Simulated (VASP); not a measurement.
# MnS: structure and properties in VASP, part 2 of 2

Wanted: the relaxed cell of MnS and its properties. The cell is invented: it takes the structure of a Materials Project entry for MnSe (space group 225 there), with some of its atoms replaced by other elements, volume scaled by an estimate. It may not be a known or stable phase. The atoms of the start are displaced at random from the sites of a Fm-3m cell.

VASP 6.6.1, plane waves and PAW; the level of theory is named at each step.

Still holding for the runs below: The cell holds one magnetic atom, so no antiferromagnetic order fits into it. Experiment finds antiferromagnetic order in this phase (below 150 K, arxiv:1108.4537), so this ferromagnetic run describes another state.

So far, moment of the cell, from the last line of the log (μB): step 2 (rough relaxation of the start cell) 3.78; step 3 (relaxing cell and atoms (LDA)) 3.28; step 6 (bands along the symmetry lines (LDA)) 3.28.

## (7) Density of states (LDA)

Here the states are counted by energy and projected on the atoms. The mesh is finer than in the run before.

Contents of INCAR:

```
SYSTEM = MnS
PREC = Accurate
ENCUT = 400
EDIFF = 1E-06
NELM = 100
ISMEAR = -5
SIGMA = 0.05
LREAL = .FALSE.
ALGO = Normal
GGA = CA
NBANDS = 22
ISPIN = 2
MAGMOM = 3.055 0.047
LMAXMIX = 4
LORBIT = 11
LWAVE = .FALSE.
LCHARG = .FALSE.
NEDOS = 2001
```

Contents of POSCAR:

```
MnS
1.0
    0.0000000000      2.3750075588      2.3750075588
    2.3750075588      0.0000000000      2.3750075588
    2.3750075588      2.3750075588      0.0000000000
Mn S
1 1
Direct
    0.5000000000      0.5000000000      0.5000000000
    0.0000000000      0.0000000000      0.0000000000
```

Contents of KPOINTS:

```
Automatic mesh
0
Gamma
10 10 10
0 0 0
```

The projector-augmented-wave data sets are Mn_pv and S (LDA family, release 64).

The run is started by

```sh
> mpirun -np 1 vasp_std
```

The job ended after 14 s (1 MPI rank of Intel Xeon 6975P-C (Granite Rapids), shared host; peak memory 0.15 GiB).

With tetrahedra the forces and stress of a metal are not exact derivatives of the energy.

Numbers from this step:

```yaml
scf_cycles: 16
irreducible_k_points: 47
free_energy_toten: -15.37 eV
fermi_energy: 9.641 eV
pressure: 0.3377 GPa
moment_of_the_cell_from_the_last_line_of_the_log: 3.314 μB
dos_at_the_fermi_level: 1.864 states/eV/cell
```

Spin moment in the PAW sphere by atom:

| atom | spin moment in the PAW sphere (μB) |
| --- | --- |
| Mn1 | 3.09 |
| S2 | 0.05 |

The density of states has structure finer than the step of the table below, so its rows give means over 1 eV, whole bins alone (the curve runs from -12.0 to 7.90 eV). Peaks (eV: height): total down -6.9: 1.56, -4.5: 2.77, 0.6: 2.97, 0.9: 4.44; total up -7.3: 1.46, -5.4: 2.64, -1.9: 3.37, -1.5: 5.00; Mn d up -5.4: 0.995, -1.9: 3.02, -1.5: 4.04; Mn d down -4.5: 0.684, 0.6: 2.51, 0.9: 3.67; S p up -7.3: 0.481, -5.4: 0.842, -1.5: 0.317, 6.8: 0.103.

States under -12.0 eV and over 7.9 eV are left out. Table of density of states by energy, zero at the Fermi level; means over each step; 7 of 10 lines; values in states/eV/cell:

| energy (eV) | total down | total up | Mn d up | Mn d down | S p up | S p down | Mn p up |
| --- | --- | --- | --- | --- | --- | --- | --- |
| -10 | 0 | 0 | 0 | 0 | 0 | 0 | 0 |
| -9 | 0 | 0.00491 | 4.4e-4 | 0 | 0.00145 | 0 | 2.1e-5 |
| -8 | 0.0946 | 0.296 | 0.0310 | 0.00589 | 0.0908 | 0.0306 | 0.00554 |
| -7 | 0.664 | 0.583 | 0.0698 | 0.0445 | 0.189 | 0.229 | 0.0266 |
| -6 | 0.365 | 0.743 | 0.192 | 0.0383 | 0.235 | 0.133 | 0.0309 |
| -5 | 0.849 | 1.14 | 0.409 | 0.161 | 0.361 | 0.333 | 0.0285 |
| -4 | 0.873 | 0.249 | 0.105 | 0.185 | 0.0671 | 0.365 | 0.00680 |
| -3 | 0.145 | 0.561 | 0.431 | 0.0311 | 0.0282 | 0.0630 | 0.00359 |
| -2 | 0.0681 | 2.10 | 1.81 | 0.0346 | 0.0698 | 0.00929 | 0.00785 |
| -1 | 0.348 | 1.17 | 0.824 | 0.236 | 0.139 | 0.0163 | 0.0231 |
| 0 | 1.19 | 0.602 | 0.363 | 0.938 | 0.0999 | 0.0368 | 0.0198 |
| 1 | 2.19 | 0.451 | 0.247 | 1.81 | 0.107 | 0.0919 | 0.0130 |
| 2 | 0.736 | 0.114 | 0.0577 | 0.523 | 0.0315 | 0.0660 | 0.00207 |
| 3 | 0.465 | 0.0700 | 0.00336 | 0.293 | 0.00319 | 0.0702 | 0.00425 |
| 4 | 0.127 | 0.229 | 0.0142 | 0.0314 | 0.0133 | 0.0118 | 0.0257 |
| 5 | 0.333 | 0.481 | 0.0341 | 0.0374 | 0.0345 | 0.0199 | 0.0612 |
| 6 | 0.456 | 0.442 | 0.0325 | 0.0490 | 0.0397 | 0.0347 | 0.0653 |
| 7 | 0.488 | 0.777 | 0.109 | 0.0541 | 0.0680 | 0.0465 | 0.0860 |

The finer mesh and the other smearing move the Fermi level by +0.01 eV from the 7×7×7 run, a small shift, which tests the Fermi level alone. Of the states within 0.3 eV of the Fermi level, the largest shares in the PAW spheres are Mn d 72 % and S p 8 %. The rest lies in smaller channels or between the spheres.

## (8) Core levels (LDA)

ICORELEVEL = 1 prints the core eigenvalues in the potential of the ground state.

Contents of INCAR:

```
SYSTEM = MnS
PREC = Accurate
ENCUT = 400
EDIFF = 1E-06
NELM = 100
ISMEAR = 0
SIGMA = 0.05
LREAL = .FALSE.
ALGO = Normal
GGA = CA
NBANDS = 16
ISPIN = 2
MAGMOM = 3.055 0.047
LMAXMIX = 4
LORBIT = 11
LWAVE = .FALSE.
LCHARG = .FALSE.
ICORELEVEL = 1
```

POSCAR is that of step 7.

Contents of KPOINTS:

```
Automatic mesh
0
Gamma
7 7 7
0 0 0
```

The run is started by

```sh
> mpirun -np 1 vasp_std
```

The job ended after 4.6 s (1 MPI rank; peak memory 0.13 GiB).

These are scalar-relativistic Kohn-Sham levels of the ground state, with no core hole, so they are not binding energies.

This step gave:

| Item | Value |
| --- | --- |
| SCF cycles | 14 |
| bands | 16 |
| irreducible k-points | 20 |
| free energy (TOTEN) | -15.38 eV |
| Fermi energy | 9.634 eV |
| pressure | -0.1586 GPa |
| moment of the cell, from the last line of the log | 3.282 μB |

Spin moment in the PAW sphere by atom:

| atom | spin moment in the PAW sphere (μB) |
| --- | --- |
| Mn1 | 3.06 |
| S2 | 0.05 |

Kohn-Sham core levels. Core levels, by row:

| atom | shell | level below the Fermi level (eV) |
| --- | --- | --- |
| Mn1 | 1s | 6391 |
| Mn1 | 2s | 734.1 |
| Mn1 | 2p | 622.4 |
| Mn1 | 3s | 78.51 |
| S2 | 1s | 2388 |
| S2 | 2s | 205.5 |
| S2 | 2p | 151.4 |

## (9) Volume scan with LDA, volume scale 0.94

An equation of state needs energies on both sides of the minimum, all on one mesh and cutoff.

INCAR: that of step 8 with these lines changed.

```diff
@@ -17,2 +17,2 @@
 LCHARG = .FALSE.
-ICORELEVEL = 1
+ISIF = 2
```

Contents of POSCAR:

```
MnS
1.0
    0.0000000000      2.3265244127      2.3265244127
    2.3265244127      0.0000000000      2.3265244127
    2.3265244127      2.3265244127      0.0000000000
Mn S
1 1
Direct
    0.5000000000      0.5000000000      0.5000000000
    0.0000000000      0.0000000000      0.0000000000
```

KPOINTS is that of step 8.

The run is started by

```sh
> mpirun -np 1 vasp_std
```

It took 4.4 s on 1 MPI rank; peak memory 0.13 GiB.

The scan keeps the cell's shape and the fractional positions fixed.

Numbers from this step:

```
free energy (TOTEN)                               : -15.34 eV
energy at zero smearing                           : -15.34 eV
Fermi energy                                      : 10.40 eV
pressure                                          : 7.819 GPa
moment of the cell, from the last line of the log : 3.048 μB
```

Spin moment in the PAW sphere by atom:

| atom | spin moment in the PAW sphere (μB) |
| --- | --- |
| Mn1 | 2.84 |
| S2 | 0.05 |

The pressure here is 7.82 GPa.

## (10) Volume scan with LDA, volume scale 0.96

INCAR is that of step 9.

Contents of POSCAR:

```
MnS
1.0
    0.0000000000      2.3429089273      2.3429089273
    2.3429089273      0.0000000000      2.3429089273
    2.3429089273      2.3429089273      0.0000000000
Mn S
1 1
Direct
    0.5000000000      0.5000000000      0.5000000000
    0.0000000000      0.0000000000      0.0000000000
```

KPOINTS is that of step 9.

The run is started by

```sh
> mpirun -np 1 vasp_std
```

Elapsed: 4.4 s, on 1 MPI rank; peak memory 0.13 GiB.

This step gave:

| Quantity | Value |
| --- | --- |
| SCF cycles | 13 |
| free energy (TOTEN) | -15.36 eV |
| energy at zero smearing | -15.36 eV |
| Fermi energy | 10.13 eV |
| pressure | 4.155 GPa |
| moment of the cell, from the last line of the log | 3.100 μB |

Spin moment in the PAW sphere by atom:

| atom | spin moment in the PAW sphere (μB) |
| --- | --- |
| Mn1 | 2.89 |
| S2 | 0.05 |

The pressure falls from 7.82 to 4.16 GPa.

The run ends at a pressure of 4.16 GPa.

## (11) Volume scan with LDA, volume scale 0.98

INCAR is that of step 10.

Contents of POSCAR:

```
MnS
1.0
    0.0000000000      2.3590674305      2.3590674305
    2.3590674305      0.0000000000      2.3590674305
    2.3590674305      2.3590674305      0.0000000000
Mn S
1 1
Direct
    0.5000000000      0.5000000000      0.5000000000
    0.0000000000      0.0000000000      0.0000000000
```

KPOINTS is that of step 10.

The run is started by

```sh
> mpirun -np 1 vasp_std
```

The job ended after 5 s (1 MPI rank; peak memory 0.13 GiB).

Spin moment in the PAW sphere by atom:

| atom | spin moment in the PAW sphere (μB) |
| --- | --- |
| Mn1 | 2.94 |
| S2 | 0.04 |

The pressure falls from 4.16 to 1.39 GPa.

The run ends at a pressure of 1.39 GPa.

## (12) Volume scan with LDA, volume scale 1

INCAR is that of step 11.

Contents of POSCAR:

```
MnS
1.0
    0.0000000000      2.3750075588      2.3750075588
    2.3750075588      0.0000000000      2.3750075588
    2.3750075588      2.3750075588      0.0000000000
Mn S
1 1
Direct
    0.5000000000      0.5000000000      0.5000000000
    0.0000000000      0.0000000000      0.0000000000
```

KPOINTS is that of step 11.

The run is started by

```sh
> mpirun -np 1 vasp_std
```

Elapsed: 4.4 s, on 1 MPI rank; peak memory 0.13 GiB.

The pressure falls from 1.39 to -0.16 GPa, so it vanishes between these two volumes.

## (13) Volume scan with LDA, volume scale 1.02

INCAR is that of step 12.

Contents of POSCAR:

```
MnS
1.0
    0.0000000000      2.3907365441      2.3907365441
    2.3907365441      0.0000000000      2.3907365441
    2.3907365441      2.3907365441      0.0000000000
Mn S
1 1
Direct
    0.5000000000      0.5000000000      0.5000000000
    0.0000000000      0.0000000000      0.0000000000
```

KPOINTS is that of step 12.

The run is started by

```sh
> mpirun -np 1 vasp_std
```

Elapsed: 4.6 s, on 1 MPI rank; peak memory 0.13 GiB.

The pressure falls from -0.16 to -1.10 GPa.

The run ends at a pressure of -1.10 GPa.

## (14) Volume scan with LDA, volume scale 1.04

INCAR is that of step 13.

Contents of POSCAR:

```
MnS
1.0
    0.0000000000      2.4062612423      2.4062612423
    2.4062612423      0.0000000000      2.4062612423
    2.4062612423      2.4062612423      0.0000000000
Mn S
1 1
Direct
    0.5000000000      0.5000000000      0.5000000000
    0.0000000000      0.0000000000      0.0000000000
```

KPOINTS is that of step 13.

The run is started by

```sh
> mpirun -np 1 vasp_std
```

Run time: 4.4 s. Hardware: 1 MPI rank; peak memory 0.13 GiB.

The pressure falls from -1.10 to -3.85 GPa.

The run ends at a pressure of -3.85 GPa.

## (15) Volume scan with LDA, volume scale 1.06

A prediction first. A parabola through the 6 pressures of evenly scaled cells so far, P = -0.27 -96.4 t +477 t² GPa with t = ln(V/V₁) and V₁ the volume at scale 1, gives -4.27 GPa at t = +0.0583.

INCAR is that of step 14.

Contents of POSCAR:

```
MnS
1.0
    0.0000000000      2.4215881603      2.4215881603
    2.4215881603      0.0000000000      2.4215881603
    2.4215881603      2.4215881603      0.0000000000
Mn S
1 1
Direct
    0.5000000000      0.5000000000      0.5000000000
    0.0000000000      0.0000000000      0.0000000000
```

KPOINTS is that of step 14.

The run is started by

```sh
> mpirun -np 1 vasp_std
```

Run time: 4.4 s. Hardware: 1 MPI rank; peak memory 0.13 GiB.

The pressure falls from -3.85 to -6.29 GPa. The parabola predicted -4.27 GPa, +2.01 GPa off.

## (16) The series together

Times are for 1 MPI rank of Intel Xeon 6975P-C (Granite Rapids), shared host. The series side by side:

| no. | volume scale | energy above the lowest point (meV/atom) | pressure (GPa) | time | memory (GiB) |
| --- | --- | --- | --- | --- | --- |
| 1 | 0.94 | 21.12 | 7.819 | 4.4 s | 0.13 |
| 2 | 0.96 | 9.06 | 4.155 | 4.4 s | 0.13 |
| 3 | 0.98 | 3.4 | 1.386 | 5 s | 0.13 |
| 4 | 1 | 0.5 | -0.1586 | 4.4 s | 0.13 |
| 5 | 1.02 | 0 | -1.105 | 4.6 s | 0.13 |
| 6 | 1.04 | 3 | -3.852 | 4.4 s | 0.13 |
| 7 | 1.06 | 10.23 | -6.286 | 4.4 s | 0.13 |

## (17) Fit for LDA

This step: Birch-Murnaghan fit, LDA; plane waves and PAW (VASP 6.6.1).

This step runs nothing: it gathers the runs above.

This step gave:

| Item | Value |
| --- | --- |
| pressure derivative of the bulk modulus | 3.022 |
| r.m.s. error of the fit | 5.05e-4 eV/atom |
| minimum inside the sampled range | yes |
| bulk modulus | 99.85 GPa |
| equilibrium volume of the fit | 13.51 Å³/atom |

Table of energy above the fitted minimum by volume:

| volume (Å³/atom) | energy above the fitted minimum (eV/atom) |
| --- | --- |
| 12.593 | 0.0215 |
| 12.861 | 0.00947 |
| 13.129 | 0.00381 |
| 13.397 | 9.0e-4 |
| 13.665 | 4.0e-4 |
| 13.932 | 0.00340 |
| 14.200 | 0.0106 |

The fitted volume lies +0.83 % from the relaxed one. At a finite cutoff and mesh the minimum of the energy and the zero of the stress don't quite coincide, and the relaxation stops at a threshold.

## (18) Summary of results

```
relaxed volume                            : 13.40 Å³/atom
relaxed conventional cell a, b, c         : 4.750, 4.750, 4.750 Å
space group after relaxing, within 0.02 Å : Fm-3m (No. 225)
moment of the cell (7×7×7 mesh)           : 3.28 μB
largest site moment (7×7×7 mesh)          : 3.06 μB on Mn1
band gap                                  : none, a metal
DOS at the Fermi level                    : 1.86 states/eV/cell
shallowest level of the frozen cores      : Mn1 3s, 78.5 eV deep
bulk modulus from the fit                 : 99.8 GPa
volume from the fit                       : 13.5 Å³/atom
```

What this shows: With LDA, MnS relaxes to 13.40 Å³/atom in space group Fm-3m, comes out as a metal, keeps moments of up to 3.06 μB (7×7×7 mesh) and has a bulk modulus of 99.8 GPa. Bands along the symmetry lines (LDA), spin up: Of the bands kept, 2 cross the Fermi level on this path. Bands along the symmetry lines (LDA), spin down: Of the bands kept, 5 cross the Fermi level on this path. The k-sampling is coarse for a metal, so the Fermi level, moments, pressures and the shape of the cell carry errors. Only the typed magnetic starts were tried, so the magnetic ground state may differ and with it the other results. No search among competing phases was made. All values are for a static lattice at zero temperature.

[Lines on the potential files, build, host, timing and source positions are cut from VASP's logs without a mark.]

[Logs are printed without paths, hosts, clocks, repeated set-up lines and the standing remarks that a program may print on its own settings, such as how far it seeks lower states.]

[Hosts, paths, dates, database ids (printed as entryN), source tags and the programs' standing remarks are cut or masked in the printed files.]

[A measured line is paired with the nearest computed mode of its activity, which favours agreement.]

[In band tables of VASP the shares of atoms and orbitals are scaled to a sum of 1 inside the atoms' spheres.]
